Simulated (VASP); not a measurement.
Crystal: Cr3PtN.

```
CELL_PARAMETERS angstrom
3.91338 0.00000 0.00000
0.00000 3.91338 0.00000
0.00000 0.00000 3.91338
ATOMIC_POSITIONS crystal
Cr 0.50000 0.00000 0.50000
Cr 0.00000 0.50000 0.50000
Cr 0.50000 0.50000 0.00000
Pt 0.00000 0.00000 0.00000
N 0.50000 0.50000 0.50000
```

- Program: VASP 6.6.1
- Task: relaxation of cell and atoms
- Functional: PBEsol
- Potentials or basis: VASP PAW PBE potentials, release 64 (Cr_pv, Pt, N)
- Cutoff: 600 eV
- k mesh: 4 × 4 × 4
- Occupations: gaussian, width 0.1 eV
- Spin: collinear spin, ferromagnetic start
- Starting moments: [0.53, 0.53, 0.53, 0.0, 0.0] μB

At the start: pressure -23.8 GPa; volume 11.99 Å³/atom.

Q: Where does the relaxation end?

A: Over 4 steps the energy falls by 89.2 meV/atom and the volume is 10.88 Å³/atom (-9.2 %); space group Pm-3m (No. 221, to 0.1 Å) before and after; moment 0.00 μB per cell.

The path:
```csv
step,energy change (eV),largest force (eV/Å),pressure (GPa),volume (Å³)
1,0.0000,0.0000,-23.76,59.93
2,1.3116,0.0000,77.20,45.80
3,-0.4446,0.0000,-1.75,54.65
4,-0.4462,0.0000,-0.39,54.40
```

Final structure:
```
Cr Pt N
1.0
     3.78915    0.00000    0.00000
     0.00000    3.78915    0.00000
     0.00000    0.00000    3.78915
Cr Pt N
3 1 1
Cartesian
  1.8946 0.0000 1.8946
  0.0000 1.8946 1.8946
  1.8946 1.8946 0.0000
  0.0000 0.0000 0.0000
  1.8946 1.8946 1.8946
```

Caveat: the k points lie up to 0.41 Å⁻¹ apart in the final cell; the PAW data sets were made with another functional, which shifts forces and pressure a little.

Timing: the PBEsol cell relaxation behind this (5 atoms in its input) took 5 min of wall time on one MPI rank of Intel Xeon 8259CL. Command: `mpirun -np 1 vasp_std > vasp.out`. The host was shared with other jobs.
